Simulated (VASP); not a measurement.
# Cr2O3 (R-3c) in VASP: single point with PBEsol+U

Aim: the single point of Cr2O3 with PBEsol+U.

Everything below comes from runs of VASP 6.6.1. Logs are shortened: lines on timing, memory, paths and dates and some standing lists are left out, and cuts for length are marked.

### 1 The cell of the first run

Symmetry: R-3c, No. 167, trigonal system. The conventional cell has a = 4.957 Å, b = 4.957 Å, c = 13.592 Å, α = 90.00°, β = 90.00°, γ = 120.00°. Within 2.7 Å of Cr (site symmetry 3) lie 6 O at 1.96 to 2.01 Å and 1 Cr at 2.65 Å. Within 3.0 Å of O (site symmetry 2) lie 4 Cr at 1.96 to 2.01 Å and 12 O at 2.63 to 2.99 Å.

### 2 Single point, PBEsol+U, collinear spin, ferromagnetic start

INCAR reads:

```
ALGO = Normal
EDIFF = 1E-6
ENCUT = 520
GGA = PS
ISIF = 2
ISMEAR = 0
ISPIN = 2
LASPH = T
LCHARG = F
LDAU = T
LDAUJ = 0 0
LDAUL = 2 -1
LDAUPRINT = 1
LDAUTYPE = 2
LDAUU = 3.7 0
LMAXMIX = 4
LORBIT = 11
LREAL = F
LWAVE = F
MAGMOM = 3 3 3 3 0 0 0 0 0 0
NBANDS = 57
NELM = 150
PREC = Accurate
SIGMA = 0.02
```

KPOINTS reads:

```
k-points
0
Gamma
  6 6 6
```

POSCAR reads:

```
Cr2O3
1.0
    2.4785000000      1.4309626422      4.5307666667
   -2.4785000000      1.4309626422      4.5307666667
    0.0000000000     -2.8619252844      4.5307666667
Cr O
4 6
Direct
    0.3474800000      0.3474800000      0.3474800000
    0.1525200000      0.1525200000      0.1525200000
    0.6525200000      0.6525200000      0.6525200000
    0.8474800000      0.8474800000      0.8474800000
    0.5558000000      0.9442000000      0.2500000000
    0.2500000000      0.5558000000      0.9442000000
    0.9442000000      0.2500000000      0.5558000000
    0.4442000000      0.0558000000      0.7500000000
    0.7500000000      0.4442000000      0.0558000000
    0.0558000000      0.7500000000      0.4442000000
```

Potentials or basis: VASP PAW PBE potentials, release 64 (Cr_pv, O).

The run is started by

```
> cat potpaw_PBE.64/Cr_pv/POTCAR potpaw_PBE.64/O/POTCAR > POTCAR
> mpirun -np 1 vasp_std > vasp.out
```

OUTCAR:

```text
EDIFF = 1E-6
   ENCUT = 520
   GGA = PS
   ISIF = 2
   ISMEAR = 0
   ISPIN = 2
   LASPH = T
   LORBIT = 11
   LREAL = F
   NELM = 150
   PREC = Accurate

 ion  position               nearest neighbor table
   1  0.347  0.347  0.347-  10 1.96   8 1.96   9 1.96   5 2.01   7 2.01   6 2.01   2 2.65   3 2.89
                             3 2.89   3 2.89
   2  0.153  0.153  0.153-   9 1.96   8 1.96  10 1.96   5 2.01   7 2.01   6 2.01   1 2.65   4 2.89
                             4 2.89   4 2.89
   3  0.653  0.653  0.653-   7 1.96   5 1.96   6 1.96   8 2.01   9 2.01  10 2.01   4 2.65   1 2.89
                             1 2.89   1 2.89
   4  0.847  0.847  0.847-   6 1.96   5 1.96   7 1.96   8 2.01   9 2.01  10 2.01   3 2.65   2 2.89
                             2 2.89   2 2.89
   5  0.556  0.944  0.250-   3 1.96   4 1.96   1 2.01   2 2.01
   6  0.250  0.556  0.944-   4 1.96   3 1.96   1 2.01   2 2.01
   7  0.944  0.250  0.556-   3 1.96   4 1.96   1 2.01   2 2.01
   8  0.444  0.056  0.750-   1 1.96   2 1.96   3 2.01   4 2.01
   9  0.750  0.444  0.056-   2 1.96   1 1.96   3 2.01   4 2.01
  10  0.056  0.750  0.444-   1 1.96   2 1.96   3 2.01   4 2.01

  LATTYP: Found a trigonal (rhomboedric) cell.
 ALAT       =     5.3589609927
 COS(alpha) =     0.5721942176

  Lattice vectors:

 A1 = (   2.4785000000,   1.4309626422,   4.5307666667)
 A2 = (  -2.4785000000,   1.4309626422,   4.5307666667)
 A3 = (   0.0000000000,  -2.8619252844,   4.5307666667)

Analysis of symmetry for initial positions (statically):
=====================================================================
 Subroutine PRICEL returns:
 Original cell was already a primitive cell.

 Routine SETGRP: Setting up the symmetry group for a
 trigonal (rhombohedral) supercell.

 Subroutine GETGRP returns: Found 12 space group operations
 (whereof  6 operations were pure point group operations)
 out of a pool of 12 trial point group operations.

The static configuration has the point symmetry S_6 .
 The point group associated with its full space group is D_3d.

Analysis of symmetry for dynamics (positions and initial velocities):
=====================================================================
 Subroutine PRICEL returns:
 Original cell was already a primitive cell.

 Routine SETGRP: Setting up the symmetry group for a
 trigonal (rhombohedral) supercell.

 Subroutine GETGRP returns: Found 12 space group operations
 (whereof  6 operations were pure point group operations)
 out of a pool of 12 trial point group operations.

The dynamic configuration has the point symmetry S_6 .
 The point group associated with its full space group is D_3d.

Analysis of structural, dynamic, and magnetic symmetry:
=====================================================================
 Subroutine PRICEL returns:
 Original cell was already a primitive cell.

 Routine SETGRP: Setting up the symmetry group for a
 trigonal (rhombohedral) supercell.

 Subroutine GETGRP returns: Found 12 space group operations
 (whereof  6 operations were pure point group operations)
 out of a pool of 12 trial point group operations.

The overall configuration has the point symmetry S_6 .
 The point group associated with its full space group is D_3d.

 Subroutine INISYM returns: Found 12 space group operations
 (whereof  6 operations are pure point group operations),
 and found     1 'primitive' translations

----------------------------------------------------------------------------------------

                                     Primitive cell

  volume of cell :      96.4140

  direct lattice vectors                    reciprocal lattice vectors
[... 121 lines left out ...]
   IMIX   =      4    mixing-type and parameters
     AMIX     =   0.40;   BMIX     =  1.00
     AMIX_MAG =   1.60;   BMIX_MAG =  1.00
  volume/ion in A,a.u.               =       9.64        65.06
  Fermi-wavevector in a.u.,A,eV,Ry     =   1.563584  2.954745 33.263452  2.444795
  Thomas-Fermi vector in A             =   2.666334
   LORBIT       =     11    0 simple, 1 ext, 2 COOP (PROOUT), +10 PAW based schemes
 LDA+U is selected, type is set to LDAUTYPE =  2
   angular momentum for each species LDAUL =     2   -1
   U (eV)           for each species LDAUU =   3.7  0.0
   J (eV)           for each species LDAUJ =   0.0  0.0
   GGA     = PS    functional components
   LHFCALC =     F    Hartree Fock is set to
   AEXX    =    0.0000 exact exchange contribution
   IVDW    =     0    specifies the selected vdW correction
   LEPSILON=     F    determine dielectric tensor
   LRPA    =     F    only Hartree local field effects (RPA)
 spin polarized calculation
 Gauss-broadening in eV      SIGMA  =   0.02
  energy-cutoff  :      520.00
  volume of cell :       96.41
 maximum number of plane-waves:      2611
   NGX = 19   NGY = 19   NGZ = 19

atom =   1  type =  1  l = 2

 onsite density matrix

spin component  1
[... 116 lines left out ...]
  o =  0.0484  v =  0.0000  0.0000  0.0000  0.0000  0.0000 -0.1340 -0.0002 -0.0000 -0.5899  0.7963      0.0000  0.0000  0.0000  0.0000  0.0000  0.0000  0.0000  0.0000  0.0000  0.0000
  o =  0.0484  v =  0.0000  0.0000  0.0000  0.0000  0.0000 -0.7963 -0.5899  0.0000  0.0002 -0.1340      0.0000  0.0000  0.0000  0.0000  0.0000  0.0000  0.0000  0.0000  0.0000  0.0000
  o =  0.0577  v =  0.0000  0.0000  0.0000  0.0000  0.0000  0.0000 -0.0000 -1.0000  0.0000 -0.0000      0.0000  0.0000  0.0000  0.0000  0.0000  0.0000  0.0000  0.0000  0.0000  0.0000
  o =  0.2095  v =  0.0000  0.0000  0.0000  0.0000  0.0000  0.0977  0.0000 -0.0000 -0.8075 -0.5817      0.0000  0.0000  0.0000  0.0000  0.0000  0.0000  0.0000  0.0000  0.0000  0.0000
  o =  0.2095  v =  0.0000  0.0000  0.0000  0.0000  0.0000 -0.5817  0.8075 -0.0000  0.0000 -0.0977      0.0000  0.0000  0.0000  0.0000  0.0000  0.0000  0.0000  0.0000  0.0000  0.0000
  o =  0.3289  v =  0.1177  0.0000  0.0000 -0.8204 -0.5596  0.0000  0.0000  0.0000  0.0000  0.0000      0.0000  0.0000  0.0000  0.0000  0.0000  0.0000  0.0000  0.0000  0.0000  0.0000
  o =  0.3289  v = -0.5596  0.8204  0.0000  0.0000 -0.1177  0.0000  0.0000  0.0000  0.0000  0.0000      0.0000  0.0000  0.0000  0.0000  0.0000  0.0000  0.0000  0.0000  0.0000  0.0000
  o =  0.9440  v =  0.1688 -0.0000  0.0000  0.5718 -0.8028  0.0000  0.0000  0.0000  0.0000  0.0000      0.0000  0.0000  0.0000  0.0000  0.0000  0.0000  0.0000  0.0000  0.0000  0.0000
  o =  0.9440  v =  0.8028  0.5718 -0.0000  0.0000  0.1688  0.0000  0.0000  0.0000  0.0000  0.0000      0.0000  0.0000  0.0000  0.0000  0.0000  0.0000  0.0000  0.0000  0.0000  0.0000
  o =  0.9547  v = -0.0000 -0.0000 -1.0000  0.0000 -0.0000  0.0000  0.0000  0.0000  0.0000  0.0000      0.0000  0.0000  0.0000  0.0000  0.0000  0.0000  0.0000  0.0000  0.0000  0.0000

 number of electron      83.9999996 magnetization      12.0000007

 Free energy of the ion-electron system (eV)
  ---------------------------------------------------
  ext. energy  EPLUGINS =         0.00000000
  ---------------------------------------------------
  free energy    TOTEN  =       -83.08109699 eV

  energy without entropy =      -83.08109699  energy(sigma->0) =      -83.08109699

 E-fermi :   6.1146     XC(G=0): -12.3546

 val. band max:        5.9515766845   @ k =   0.1667   0.0000   0.0000
 cond. band min:       8.6089554972   @ k =   0.5000   0.5000   0.0000
 fundamental gap:      2.6573788126
 Fermi energy:         6.1145969944

 spin component 1

 k-point     1 :       0.0000    0.0000    0.0000
  band No.  band energies     occupation
      1     -37.7039      1.00000
      2     -37.6547      1.00000
      3     -37.6434      1.00000
      4     -37.6434      1.00000
      5     -37.6154      1.00000
      6     -37.6154      1.00000
[... 2729 lines left out ...]
     53      11.9363      0.00000
     54      12.1136      0.00000

 [... further k-points ...]

 [bands above 54 left out]

------------------------ aborting loop because EDIFF is reached ----------------------------------------

  FORCE on cell =-STRESS in cart. coord.  units (eV):
  Direction    XX          YY          ZZ          XY          YZ          ZX
  --------------------------------------------------------------------------------------
  -------------------------------------------------------------------------------------
  Total        4.2817989      4.2817989      4.1369004      0.0000000     -0.0000000      0.0000000
  in kB       71.1535682     71.1535682     68.7456913      0.0000000     -0.0000000      0.0000000
  external PRESSURE =      70.3509426 kB  Pullay stress =       0.0000000 kB

 VOLUME and BASIS-vectors are now :
 -----------------------------------------------------------------------------
  energy-cutoff  :      520.00
  volume of cell :       96.41
      direct lattice vectors                 reciprocal lattice vectors
     2.478500000  1.430962642  4.530766667     0.201734920  0.116471711  0.073571066
    -2.478500000  1.430962642  4.530766667    -0.201734920  0.116471711  0.073571066
     0.000000000 -2.861925284  4.530766667     0.000000000 -0.232943421  0.073571066

 POSITION                                       TOTAL-FORCE (eV/Angst)
 -----------------------------------------------------------------------------------
      0.00000      0.00000      4.72305        -0.000000     -0.000000      0.504892
      0.00000      0.00000      2.07310        -0.000000      0.000000     -0.504892
      0.00000      0.00000      8.86925        -0.000000      0.000000     -0.504892
      0.00000      0.00000     11.51920        -0.000000      0.000000      0.504892
     -0.96265      1.43096      7.92884        -0.202956     -0.000000      0.000000
     -0.75793     -1.54916      7.92884         0.101478     -0.175765      0.000000
      1.72057      0.11820      7.92884         0.101478      0.175765      0.000000
      0.96265     -1.43096      5.66346         0.202956      0.000000      0.000000
      0.75793      1.54916      5.66346        -0.101478      0.175765      0.000000
     -1.72057     -0.11820      5.66346        -0.101478     -0.175765      0.000000
 -----------------------------------------------------------------------------------
    total drift:                               -0.000000     -0.000000      0.000000

  FREE ENERGIE OF THE ION-ELECTRON SYSTEM (eV)
  ---------------------------------------------------
  free  energy   TOTEN  =       -83.0810969912 eV

  energy  without entropy=      -83.0810969912  energy(sigma->0) =      -83.08109699

 total charge

# of ion       s       p       d       tot
------------------------------------------
    1        0.305   6.371   4.041  10.717
    2        0.305   6.371   4.041  10.717
    3        0.305   6.371   4.041  10.717
    4        0.305   6.371   4.041  10.717
    5        1.550   3.512   0.000   5.062
    6        1.550   3.512   0.000   5.062
    7        1.550   3.512   0.000   5.062
    8        1.550   3.512   0.000   5.062
    9        1.550   3.512   0.000   5.062
   10        1.550   3.512   0.000   5.062
--------------------------------------------------
tot         10.520  46.556  16.165  73.241

 magnetization (x)

# of ion       s       p       d       tot
------------------------------------------
    1        0.023   0.033   2.920   2.976
    2        0.023   0.033   2.920   2.976
    3        0.023   0.033   2.920   2.976
    4        0.023   0.033   2.920   2.976
    5       -0.005  -0.046   0.000  -0.051
    6       -0.005  -0.046   0.000  -0.051
    7       -0.005  -0.046   0.000  -0.051
    8       -0.005  -0.046   0.000  -0.051
    9       -0.005  -0.046   0.000  -0.051
   10       -0.005  -0.046   0.000  -0.051
--------------------------------------------------
tot          0.061  -0.145  11.682  11.598
```

It took 6.1 min on 1 thread of Intel Xeon Platinum 8259CL at 2.50GHz (Skylake/Cascade Lake), shared host; peak memory 0.43 GiB.

What came out:

| Property | Result |
| --- | --- |
| Free energy | -83.0811 eV |
| Pressure | 7.0 GPa |
| Largest force | 0.505 eV/Å |
| Band gap on the k mesh | 2.66 eV (least direct gap 2.76 eV) |
| Net moment | 12.00 μB per cell |
| Site moments | Cr +2.98; O -0.05 μB |
| Valence electrons inside the program's atomic spheres | Cr 10.72; O 5.06 |

Forces on the atoms (eV/Å):
```
Cr   0.000  0.000  0.505
Cr   0.000  0.000 -0.505
Cr   0.000  0.000 -0.505
Cr   0.000  0.000  0.505
O   -0.203  0.000  0.000
O    0.101 -0.176  0.000
O    0.101  0.176  0.000
O    0.203  0.000  0.000
O   -0.101  0.176  0.000
O   -0.101 -0.176  0.000
```

Levels at points of the mesh, in eV from the valence-band top:
Spin up:
```csv
k point,band 44,band 45,band 46,band 47,band 48,band 49,band 50,band 51,band 52,band 53
"(0.00, 0.00, 0.00)",-1.06,-0.22,-0.06,-0.06,-0.01,2.84,2.84,2.85,2.85,4.47
"(0.50, 0.00, 0.00)",-0.74,-0.49,-0.49,-0.26,-0.26,3.35,3.35,3.49,3.49,3.72
"(0.50, 0.50, 0.00)",-0.75,-0.44,-0.28,-0.12,-0.10,2.66,2.90,2.94,3.33,3.69
"(0.50, 0.50, 0.50)",-0.63,-0.45,-0.45,-0.45,-0.45,3.39,3.39,3.39,3.39,3.93
```
Spin down:
| k point | band 33 | band 34 | band 35 | band 36 | band 37 | band 38 | band 39 | band 40 |
| --- | --- | --- | --- | --- | --- | --- | --- | --- |
| (0.00, 0.00, 0.00) | -2.08 | -1.35 | -1.35 | -1.29 | 3.39 | 3.84 | 3.84 | 4.17 |
| (0.50, 0.00, 0.00) | -2.39 | -2.39 | -1.50 | -1.50 | 3.40 | 3.40 | 4.20 | 4.20 |
| (0.50, 0.50, 0.00) | -2.26 | -2.19 | -1.96 | -1.51 | 3.31 | 3.57 | 3.75 | 3.77 |
| (0.50, 0.50, 0.50) | -1.96 | -1.96 | -1.96 | -1.96 | 4.32 | 4.32 | 4.32 | 4.32 |

Eigenvalues of the final occupation matrices:
```tsv
site	spin	trace	eigenvalues
site 1 d	1	3.50	0.33 0.33 0.94 0.94 0.95
site 1 d	2	0.57	0.05 0.05 0.06 0.21 0.21
site 2 d	1	3.50	0.33 0.33 0.94 0.94 0.95
site 2 d	2	0.57	0.05 0.05 0.06 0.21 0.21
site 3 d	1	3.50	0.33 0.33 0.94 0.94 0.95
site 3 d	2	0.57	0.05 0.05 0.06 0.21 0.21
site 4 d	1	3.50	0.33 0.33 0.94 0.94 0.95
site 4 d	2	0.57	0.05 0.05 0.06 0.21 0.21
```

Caveat: the cell stands under pressure; the PAW data sets were made with another functional, which shifts forces and pressure a little; only a ferromagnetic start was run, and an antiferromagnetic order may lie lower in energy. The state reached can hang on the start; a lower one may exist.
